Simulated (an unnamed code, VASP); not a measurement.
# IrCl2: VASP beside the unnamed code

Wanted: the spread between two codes on one cell, functional and k mesh. The cell is invented: other elements were put on sites of a known structure type. It may not be a known or stable phase. The cell comes out of the VASP series on this material, whose earlier steps may have relaxed, scaled or displaced it; both programs get it as it stands.

Main program and level: unnamed code; plane waves, with VASP 6.6.1 beside it; band structure at BLYP with D3(BJ), single point at BLYP with D3(BJ) and band structure at r2SCAN.

### Step 1. Set-up

The structure is trigonal, space group P-3m1 (No. 164). The conventional cell has a = 3.799 Å, b = 3.799 Å, c = 4.716 Å, α = 90.00°, β = 90.00°, γ = 120.00°. Nearest to Ir lie 6 Cl at 2.48 Å. Cl has 3 Ir at 2.48 Å nearest. Farther neighbours and most contacts between anions are not listed.

### Step 2. The unnamed code: band structure, BLYP with D3(BJ)

The unnamed code runs on its default PAW (the set named soft_2) files.

The same path points are solved in both programs, so levels can be compared one by one.

Contents of input.yaml:

```yaml
crystal:
  lattice:
    - [3.7985679874, 0.0, 0.0]
    - [-1.8992839937, 3.2896563667, 0.0]
    - [0.0, 0.0, 4.716092239]
  atoms:
    - { symbol: Ir, position: [0.0, 0.0, 0.0] }
    - { symbol: Cl, position: [0.33333333, 0.66666667, 0.2477115037] }
    - { symbol: Cl, position: [0.66666667, 0.33333333, 0.7522884963] }
hamiltonian:
  xc: blyp
  pseudopotentials: { kind: paw }
  dispersion: d3bj
kpoints:
  mp_grid: { grid: [7, 7, 5] }
  band_path:
    path:
      - [0.0, 0.0, 0.0]
      - [0.13333, 0.0, 0.0]
      - [0.3, 0.0, 0.0]
      - [0.46667, 0.0, 0.0]
      - [0.46667, 0.06667, 0.0]
      - [0.41111, 0.17778, 0.0]
      - [0.35556, 0.28889, 0.0]
      - [0.28889, 0.28889, 0.0]
      - [0.17778, 0.17778, 0.0]
      - [0.06667, 0.06667, 0.0]
      - [0.0, 0.0, 0.03333]
      - [0.0, 0.0, 0.2]
      - [0.0, 0.0, 0.36667]
      - [0.0, 0.0, 0.5]
      - [0.16667, 0.0, 0.5]
      - [0.3, 0.0, 0.5]
      - [0.46667, 0.0, 0.5]
      - [0.46667, 0.06667, 0.5]
      - [0.41111, 0.17778, 0.5]
      - [0.35556, 0.28889, 0.5]
      - [0.28889, 0.28889, 0.5]
      - [0.17778, 0.17778, 0.5]
      - [0.06667, 0.06667, 0.5]
      - [0.5, 0.0, 0.46667]
      - [0.5, 0.0, 0.3]
      - [0.5, 0.0, 0.13333]
      - [0.33333, 0.33333, 0.0]
      - [0.33333, 0.33333, 0.16667]
      - [0.33333, 0.33333, 0.33333]
      - [0.33333, 0.33333, 0.5]
    npoints: 1
scf:
  occupations: { method: gaussian, width: 0.05 }
  n_extra_bands: 7
output:
  forces: true
  stress: true
  eigenvalues: true
```

Run with:

```sh
$ dft run input.yaml --threads 2 --pin off --max-ram 4608MiB --backend cpu --events-out ev --progress --plain --runs-dir out
```

Numbers of over 12 decimals in the logs are rounded to 6 here.

Log:

```text
scf.n_extra_bands = 7 over 16 filled bands (N_el = 31.0): the run solves 23 bands
Engine: dft, aarch64-unknown-linux-gnu
Pseudopotentials: kind: paw
Pseudopotential: Ir, paw, valence charge 17, recommended cutoff 420 eV (normal), Ir.paw
Pseudopotential: Cl, paw, valence charge 7, recommended cutoff 420 eV (normal), Cl.paw
Functional definition: BLYP
  parameter beta = 0.0042
  parameter a = 0.04918
  parameter b = 0.132
  parameter c = 0.2533
  parameter d = 0.349
  exchange = b88_x(beta = beta)
  correlation = lyp_c(a = a, b = b, c = c, d = d)
Crystal: 3 atoms, lattice volume = 58.932 Å³
Basis set: ecut = 420 eV, 1143 PW (Γ), exchange–correlation on 54×54×64 points (8 copies of the dense FFT grid, shifted against one another)
Bands: 23, of which v1, the nominal top of the filled ones, is band 16 counted from 1 (15 counted from 0)
Symmetry: 12 space group operations
Space group: P-3m1 (ITA 164), of the structure as read, at distance tolerance 3.9e-5 Å
k-points: 32 of 245
Non-local potential: Ir, projectors of the file, l = 0: 3, l = 1: 2, l = 2: 2, l = 3: 1
Non-local potential: Cl, projectors of the file, l = 0: 2, l = 1: 2, l = 2: 2
PAW form: soft (Blöchl's): semilocal exchange-correlation on the pseudo side does not see the compensation charge
PAW frozen core: Ir, regenerated for the run's functional, and the local potential with it (the file was generated under x = pbe(κ = 0.804, μ = 0.219515), c = pbe(β = 0.066725))
PAW frozen core: Cl, regenerated for the run's functional, and the local potential with it (the file was generated under x = pbe(κ = 0.804, μ = 0.219515), c = pbe(β = 0.066725))
PAW one-centre angular grid: Ir, 590 points (default); XC on 64 Gauss nodes
PAW one-centre angular grid: Cl, 110 points (default); XC on 64 Gauss nodes
Initial density: superposition of atomic densities (neutral atoms: chi_scale 0, normalization atom), corrected by the library's trained network
Initial wavefunctions: pseudopotential atomic-orbital guess
Functional: x = b88, c = lyp
SCF iter   1: F=—  HF=-14131.533575 eV  |F-HF|=—  |Δ(HF+E_count)|=         —  Δρ=9.93e-3  dr2=5.91e-2  ethr=1.77e-3  ⟨swp⟩=5.9  Hψ=3522  notcnv=0
preconditioner: auto → LDOS  [insulator: Δε(μ)=0.058 eV  Ē_g=12.430 eV  σ=0.050 eV  W_gap=0.55  n_scr=20 (ndim 8)  ℏωp=23.2 eV  f_vac=0.017  D(μ)=4.02/eV (n_scr^D=40)  ε∞_Penn≈4.5  β→1.0]
SCF iter   2: F=—  HF=-14131.517997 eV  |F-HF|=—  |Δ(HF+E_count)|=   1.56e-2  Δρ=4.84e-3  dr2=1.44e-2  ethr=1.91e-4  ⟨swp⟩=2.0  Hψ=1539  notcnv=0  defer=60
SCF iter   3: F=—  HF=-14131.515300 eV  |F-HF|=—  |Δ(HF+E_count)|=   2.70e-3  Δρ=2.32e-3  dr2=5.45e-3  ethr=4.66e-5  ⟨swp⟩=2.0  Hψ=1166  notcnv=0  defer=60
SCF iter   4: F=—  HF=-14131.514563 eV  |F-HF|=—  |Δ(HF+E_count)|=   7.37e-4  Δρ=1.57e-3  dr2=1.79e-3  ethr=1.76e-5  ⟨swp⟩=2.3  Hψ=888  notcnv=0  defer=60
SCF iter   5: F=—  HF=-14131.514219 eV  |F-HF|=—  |Δ(HF+E_count)|=   3.44e-4  Δρ=5.96e-4  dr2=3.58e-4  ethr=5.77e-6  ⟨swp⟩=2.2  Hψ=1034  notcnv=0  defer=60
SCF iter   6: F=—  HF=-14131.514150 eV  |F-HF|=—  |Δ(HF+E_count)|=   6.82e-5  Δρ=1.00e-4  dr2=7.46e-6  ethr=1.15e-6  ⟨swp⟩=2.1  Hψ=792  notcnv=0  defer=60
SCF iter   7: F=—  HF=-14131.514172 eV  |F-HF|=—  |Δ(HF+E_count)|=   2.16e-5  Δρ=1.12e-5  dr2=5.27e-8  ethr=3.23e-10  ⟨swp⟩=8.2  Hψ=3871  notcnv=0
SCF iter   8: F=-14131.514172 eV  HF=-14131.514172 eV  |F-HF|=1.14e-9  |Δ(HF+E_count)|=   3.47e-8  Δρ=2.48e-6  dr2=2.91e-9  ethr=1.70e-10  ⟨swp⟩=2.3  Hψ=2347  notcnv=0
SCF 1 converged in 8 iterations: F = -14131.514172 eV  dr2 = 2.91e-9
  greatest PAW one-centre occupation: 1.000 electrons in one spin orbital (limit 2), on the Ir atom at site 0 (counted from 0), in its partial waves of l = 0
NSCF: frozen V_eff on 30 k-points
SCF converged after 8 iterations
Free energy (F): -14131.514172 eV
Harris-Foulkes:  -14131.514172 eV  (|F-HF|=1.14e-9)
Internal energy: -14131.509227 eV  (E = F + TS)
E sigma→0 (E₀):  -14131.511700 eV
Entropy (-TS):   -0.004945 eV (-1.648 meV/atom)
Fermi energy:    11.000351 eV
--- Per-component energies (eV) ---
  E_band       = -293.235214
  E_kinetic    = 949.736307
  E_local      = -2595.226583  (includes V_loc(G=0)·N_el)
  E_nonlocal   = 132.618498
  E_hartree    = 989.244409
  E_xc         = -474.594694
  E_vxc        = -532.660045  (∫ρ·V_xc dr)
  E_paw        = -10584.727791  (= ΣΔE_a)
  E_vpaw       = -226.192983  (= ΣTr[D̂ρ^β])
  E_aug_tail   = 0.000235  (compensation charges beyond the density's cutoff)
  E_ewald      = -2546.659011
  E_disp       = -2.087775  (pairwise vdW)
  E_core_change = 0.187178  (= ΣΔE_core)
  E_smearing   = -0.004945  (= −TS)
  E_closure    = -0.000000  (closes the sum)
  Σ components = -14131.514172   (vs F -14131.514172, Δ=0.00e0)
--- Forces (eV/Å), atoms counted from 1 ---
  atom   1  Ir    -0.00000000     0.00000000     0.00000000
  atom   2  Cl     0.00000000     0.00000000    -0.05932669
  atom   3  Cl     0.00000000    -0.00000000     0.05932669
  max |Σ_I F_I| component: 3.70e-17 eV/Å
--- Stress (GPa, compression-positive) ---
       -0.497330      -0.000000       0.000000
        0.000000      -0.497330       0.000000
       -0.000000       0.000000      -0.272857
  P = ⅓ Tr σ = -0.4225 GPa (-4.225 kbar)
--- Band table (eV; the first three rows and the last of 32) ---
  k-point 0: bands = [... 12 lower, 8.4579, 8.4579, 9.4226, 11.3251, 11.3251, 12.9670, 14.4827, 17.9495, ... 3 higher]
  k-point 1: bands = [... 12 lower, 8.4314, 8.4314, 9.4261, 11.5052, 11.5052, 13.5337, 14.7962, 17.8332, ... 3 higher]
  k-point 2: bands = [... 12 lower, 8.3828, 8.3828, 9.4360, 11.8127, 11.8127, 14.5546, 15.2352, 17.5886, ... 3 higher]
  k-point 31: bands = [... 12 lower, 8.9266, 9.1611, 9.3191, 11.2004, 11.3836, 15.1331, 16.7781, 18.0184, ... 3 higher]
```

Run time: 2.3 s. Hardware: 2 threads of Arm Neoverse V1, shared host; peak memory 0.33 GiB.

Reading the cycles: dr2 is the Hartree energy of the density residual (eV), the measure of convergence; HF is the Harris–Foulkes estimate of the energy, which meets the free energy F at convergence.

### Step 3. VASP: band structure, BLYP with D3(BJ)

The same cell, functional (in two slightly different forms), mesh and smearing now go to VASP, with its own data sets and cutoff.

Lines of VASP's logs that name or quote its potential files are left out.

Contents of INCAR:

```
SYSTEM = IrCl2
PREC = Accurate
ENCUT = 400
EDIFF = 1E-06
NELM = 100
ISMEAR = 0
SIGMA = 0.05
LREAL = .FALSE.
ALGO = Normal
GGA = B5
ALDAX = 1
AGGAX = 1
AGGAC = 1
ALDAC = 0
IVDW = 12
VDW_S6 = 1
VDW_S8 = 2.6996
VDW_A1 = 0.4298
VDW_A2 = 4.2359
NBANDS = 24
LORBIT = 11
LWAVE = .FALSE.
LCHARG = .FALSE.
```

Contents of POSCAR:

```
IrCl2
1.0
    3.7985679874      0.0000000000      0.0000000000
   -1.8992839937      3.2896563667      0.0000000000
    0.0000000000      0.0000000000      4.7160922390
Ir Cl
1 2
Direct
    0.0000000000      0.0000000000      0.0000000000
    0.3333333300      0.6666666700      0.2477115037
    0.6666666700      0.3333333300      0.7522884963
```

Contents of KPOINTS:

```
Automatic mesh
0
Gamma
7 7 5
0 0 0
```

Contents of KPOINTS_OPT:

```
Line mode
16
Line-mode
Reciprocal
  0.00000000   0.00000000   0.00000000 GAMMA
  0.50000000   0.00000000   0.00000000 M

  0.50000000   0.00000000   0.00000000 M
  0.33333333   0.33333333   0.00000000 K

  0.33333333   0.33333333   0.00000000 K
  0.00000000   0.00000000   0.00000000 GAMMA

  0.00000000   0.00000000   0.00000000 GAMMA
  0.00000000   0.00000000   0.50000000 A

  0.00000000   0.00000000   0.50000000 A
  0.50000000   0.00000000   0.50000000 L

  0.50000000   0.00000000   0.50000000 L
  0.33333333   0.33333333   0.50000000 H

  0.33333333   0.33333333   0.50000000 H
  0.00000000   0.00000000   0.50000000 A

  0.50000000   0.00000000   0.50000000 L
  0.50000000   0.00000000   0.00000000 M

  0.33333333   0.33333333   0.00000000 K
  0.33333333   0.33333333   0.50000000 H
```

Potentials, in the order of the species: Ir and Cl (PBE family, release 64).

Run with:

```sh
$ mpirun -np 1 vasp_std
```

Log:

```text
[banner, memory and clock lines left out]
running    1 mpi-ranks, on    1 nodes
 distrk:  each k-point on    1 cores,    1 groups
 distr:  one band on    1 cores,    1 groups

 POSCAR found type information on POSCAR IrCl
 POSCAR found :  2 types and       3 ions
|                                                                             |
|               ----> ADVICE to this user running VASP <----                  |
|                                                                             |
|     You enforced a specific xc type in the INCAR file but a different       |
|     [... a line on the potential file left out ...]
|     I HOPE YOU KNOW WHAT YOU ARE DOING!                                     |
|                                                                             |

 LDA part: xc-table for (Slater(with rela. corr.)+VWN5), standard interpolation
 POSCAR, INCAR and KPOINTS ok, starting setup
 FFT: planning ... GRIDC
 FFT: planning ... GRID_SOFT
 FFT: planning ... GRID
 WAVECAR not read
 entering main loop
       N       E                     dE             d eps       ncg     rms          rms(c)
DAV:   1     0.145335090619E+03    0.14534E+03   -0.84945E+03  1544   0.682E+02
DAV:   2    -0.130641765621E+01   -0.14664E+03   -0.13504E+03  1784   0.192E+02
DAV:   3    -0.103941233232E+02   -0.90877E+01   -0.89963E+01  1952   0.545E+01
DAV:   4    -0.105277618228E+02   -0.13364E+00   -0.13356E+00  1864   0.731E+00
DAV:   5    -0.105309759855E+02   -0.32142E-02   -0.32138E-02  2040   0.113E+00    0.156E+01
DAV:   6    -0.102368867514E+02    0.29409E+00   -0.71643E-01  2240   0.886E+00    0.951E+00
DAV:   7    -0.102351786580E+02    0.17081E-02   -0.15084E-01  2304   0.433E+00    0.419E+00
DAV:   8    -0.102298662787E+02    0.53124E-02   -0.29358E-02  2208   0.178E+00    0.312E-01
DAV:   9    -0.102301506629E+02   -0.28438E-03   -0.35810E-03  1984   0.345E-01    0.139E-01
DAV:  10    -0.102301641036E+02   -0.13441E-04   -0.30008E-04  2136   0.106E-01    0.760E-02
DAV:  11    -0.102301528160E+02    0.11288E-04   -0.26170E-05  1888   0.367E-02    0.335E-02
DAV:  12    -0.102301551974E+02   -0.23815E-05   -0.76749E-06  1968   0.165E-02    0.754E-03
DAV:  13    -0.102301551005E+02    0.96891E-07   -0.36445E-07  1360   0.495E-03
   1 F= -.12317726E+02 E0= -.12315203E+02  d E =-.504514E-02
 Start KPOINTS_OPT (optional k-point list driver)
k-point batch [1-32\144]
       N       E                     dE             ncg
DAV:   1     0.441432103920E+04   -0.11621E+05     1544
DAV:   2    -0.163542011869E+03   -0.45779E+04     1808
DAV:   3    -0.438413415886E+03   -0.27487E+03     2000
DAV:   4    -0.442077929091E+03   -0.36645E+01     1848
DAV:   5    -0.442164904413E+03   -0.86975E-01     2048
DAV:   6    -0.442167619998E+03   -0.27156E-02     1928
DAV:   7    -0.442167702920E+03   -0.82922E-04     2080
DAV:   8    -0.442167705481E+03   -0.25617E-05     1408
DAV:   9    -0.442167705789E+03   -0.30773E-06     1480
[...]
k-point batch [129-144\144]
       N       E                     dE             ncg
DAV:   1     0.139550761267E+05   -0.95625E+04      784
DAV:   2     0.116526810999E+05   -0.23024E+04      912
DAV:   3     0.115124066941E+05   -0.14027E+03      952
DAV:   4     0.115104536390E+05   -0.19531E+01      944
DAV:   5     0.115104034938E+05   -0.50145E-01     1008
DAV:   6     0.115104019001E+05   -0.15937E-02     1000
DAV:   7     0.115104018540E+05   -0.46145E-04     1024
DAV:   8     0.115104018525E+05   -0.15227E-05      744
DAV:   9     0.115104018523E+05   -0.15256E-06      720
```

OUTCAR, selected parts (step 3):

```text
ion  position               nearest neighbor table
   1  0.000  0.000  0.000-   2 2.48   3 2.48   2 2.48   3 2.48   3 2.48   2 2.48
   2  0.333  0.667  0.248-   1 2.48   1 2.48   1 2.48
   3  0.667  0.333  0.752-   1 2.48   1 2.48   1 2.48

  LATTYP: Found a hexagonal cell.
 ALAT       =     3.7985679874
 C/A-ratio  =     1.2415447755

 Subroutine GETGRP returns: Found 12 space group operations
 (whereof 12 operations were pure point group operations)

The static configuration has the point symmetry D_3d.

 Found     32 irreducible k-points:

   k-points           NKPTS =     32   k-points in BZ     NKDIM =     32   number of bands    NBANDS=     24

   dimension x,y,z NGX =    28 NGY =   28 NGZ =   32
   dimension x,y,z NGXF=    56 NGYF=   56 NGZF=   64

   ENCUT  =  400.0 eV  29.40 Ry    5.42 a.u.   6.19  6.19  7.69*2*pi/ulx,y,z

   NELECT =      23.0000    total number of electrons

 k-points in reciprocal lattice and weights: Automatic mesh
   0.00000000  0.00000000  0.00000000       0.004
   0.14285714 -0.00000000  0.00000000       0.024
   0.28571429 -0.00000000  0.00000000       0.024
   0.42857143 -0.00000000  0.00000000       0.024
   0.14285714  0.14285714  0.00000000       0.024
   0.28571429  0.14285714  0.00000000       0.049
   0.42857143  0.14285714  0.00000000       0.024
   0.28571429  0.28571429  0.00000000       0.024
   0.00000000  0.00000000  0.20000000       0.008
[...]
0.42857143  0.14285714  0.40000000       0.049
   0.28571429  0.28571429  0.40000000       0.049

 average (electrostatic) potential at core
       1 -52.6551       2 -91.3115       3 -91.3115

 E-fermi :   6.3005

 k-point     1 :       0.0000    0.0000    0.0000
  band No.  band energies     occupation
    ...
      7       1.8874      2.00000
      8       2.9990      2.00000
      9       3.7303      2.00000
     10       3.7303      2.00000
     11       4.7063      2.00000
     12       6.6200      0.00000
     13       6.6200      0.00000
     14       8.2823      0.00000
     15       9.8157      0.00000
     16      13.3754      0.00000
    ...

 k-point     2 :       0.1429   -0.0000    0.0000
  band No.  band energies     occupation
    ...
      7       1.5424      2.00000
      8       2.6876      2.00000
      9       3.8901      2.00000
     10       4.0134      2.00000
     11       4.8092      2.00000
     12       6.5183      0.00000
     13       6.5809      0.00000
     14       8.9356      0.00000
     15      10.6232      0.00000
     16      12.7466      0.00000
    ...

 k-point     3 :       0.2857   -0.0000    0.0000
  band No.  band energies     occupation
    ...
      7       0.9605      2.00000
      8       1.9681      2.00000
      9       3.8927      2.00000
     10       4.2716      2.00000
     11       4.7149      2.00000
     12       6.4185      0.00084
     13       6.7092      0.00000
     14      10.0286      0.00000
     15      11.5639      0.00000
     16      12.9917      0.00000
    ...

 Edisp (eV)   -2.08757

  Total      -0.01132    -0.01132    -0.02250     0.00000     0.00000     0.00000
  in kB      -0.30785    -0.30785    -0.61179     0.00000     0.00000     0.00000
  external pressure =       -0.41 kB  Pullay stress =        0.00 kB

  energy-cutoff  :      400.00
  volume of cell :       58.93
      direct lattice vectors                 reciprocal lattice vectors
     3.798567987  0.000000000  0.000000000     0.263257102  0.151991559  0.000000000
    -1.899283994  3.289656367  0.000000000     0.000000000  0.303983118  0.000000000
     0.000000000  0.000000000  4.716092239     0.000000000  0.000000000  0.212039958

 POSITION                                       TOTAL-FORCE (eV/Angst)
 -----------------------------------------------------------------------------------
      0.00000      0.00000      0.00000        -0.000000      0.000000      0.000000
     -0.00000      2.19310      1.16823         0.000000     -0.000000      0.005093
      1.89928      1.09655      3.54786        -0.000000      0.000000     -0.005093
 -----------------------------------------------------------------------------------
    total drift:                                0.000000      0.000000     -0.000000

  FREE ENERGIE OF THE ION-ELECTRON SYSTEM (eV)
  ---------------------------------------------------
  free  energy   TOTEN  =       -12.3177255373 eV

  energy  without entropy=      -12.3126803983  energy(sigma->0) =      -12.31520297

 total charge
# of ion       s       p       d       tot
------------------------------------------
    1        0.460   0.389   7.140   7.989
    2        1.633   3.426   0.000   5.059
    3        1.633   3.426   0.000   5.059
--------------------------------------------------
tot          3.726   7.241   7.140  18.108

[... 3 further parts left out ...]
```

This run has no spin polarisation, although Ir can carry a moment. Its electron count is odd, so without a moment it is a metal by construction. Spin-orbit coupling is off here; with elements this heavy it splits and shifts levels by tenths of an eV or more. LASPH is off, so gradient terms of the non-spherical density inside the spheres are left out; for open d or f shells this can shift gaps and moments.

### Step 4. Comparison

Known differences besides the PAW data sets themselves: the data sets hold 31 valence electrons in the unnamed code (default PAW (the set named soft_2) files) and 23 in VASP; the cutoff is 420 eV in the unnamed code and 400 eV in VASP; the unnamed code makes its cores anew for this functional, VASP keeps those of its PBE data sets; VASP leaves aspherical gradient terms in its spheres out (LASPH is not set), the unnamed code keeps them; VASP's log shows a relativistic correction to its local exchange, the unnamed code's none. Total energies have different zeros and are not compared.

Compared:

| quantity | unnamed code | VASP | difference |
| --- | --- | --- | --- |
| pressure (GPa) | -0.42 | -0.04 | -0.38 |

At this near-relaxed geometry the largest component of a force difference is 64 meV/Å. Levels from 3 eV below to 2 eV above the Fermi level differ by 21 meV r.m.s. and 36 meV at most; each VASP level is matched to the nearest of the unnamed code, which flatters the figure a little.

### Step 5. What moves the difference

The difference is large enough to ask for its cause, so further runs change the set-up of one program at a time, as the table lists.

| run | r.m.s. force difference (meV/Å) |
| --- | --- |
| as above | 30 |
| cores kept as stored, as VASP does | 30 |
| unnamed code's larger PAW set (cutoff 900 eV) | 29 |
| norm-conserving potentials (cutoff 925 eV) | 21 |

Wall times of the further runs, in the table's order: the unnamed code 2.2 s, the unnamed code 7.9 s and the unnamed code 5.6 s, on 2 threads of Arm Neoverse V1, shared host.

(Continued in part 2 of 2.)

[Lines on the potential files, build, host, timing and source positions are cut from VASP's logs without a mark.]

[Logs are printed without paths, hosts, clocks, repeated set-up lines and the standing remarks that a program may print on its own settings, such as how far it seeks lower states.]

[Hosts, paths, dates, database ids (printed as entryN), source tags and the programs' standing remarks are cut or masked in the printed files.]
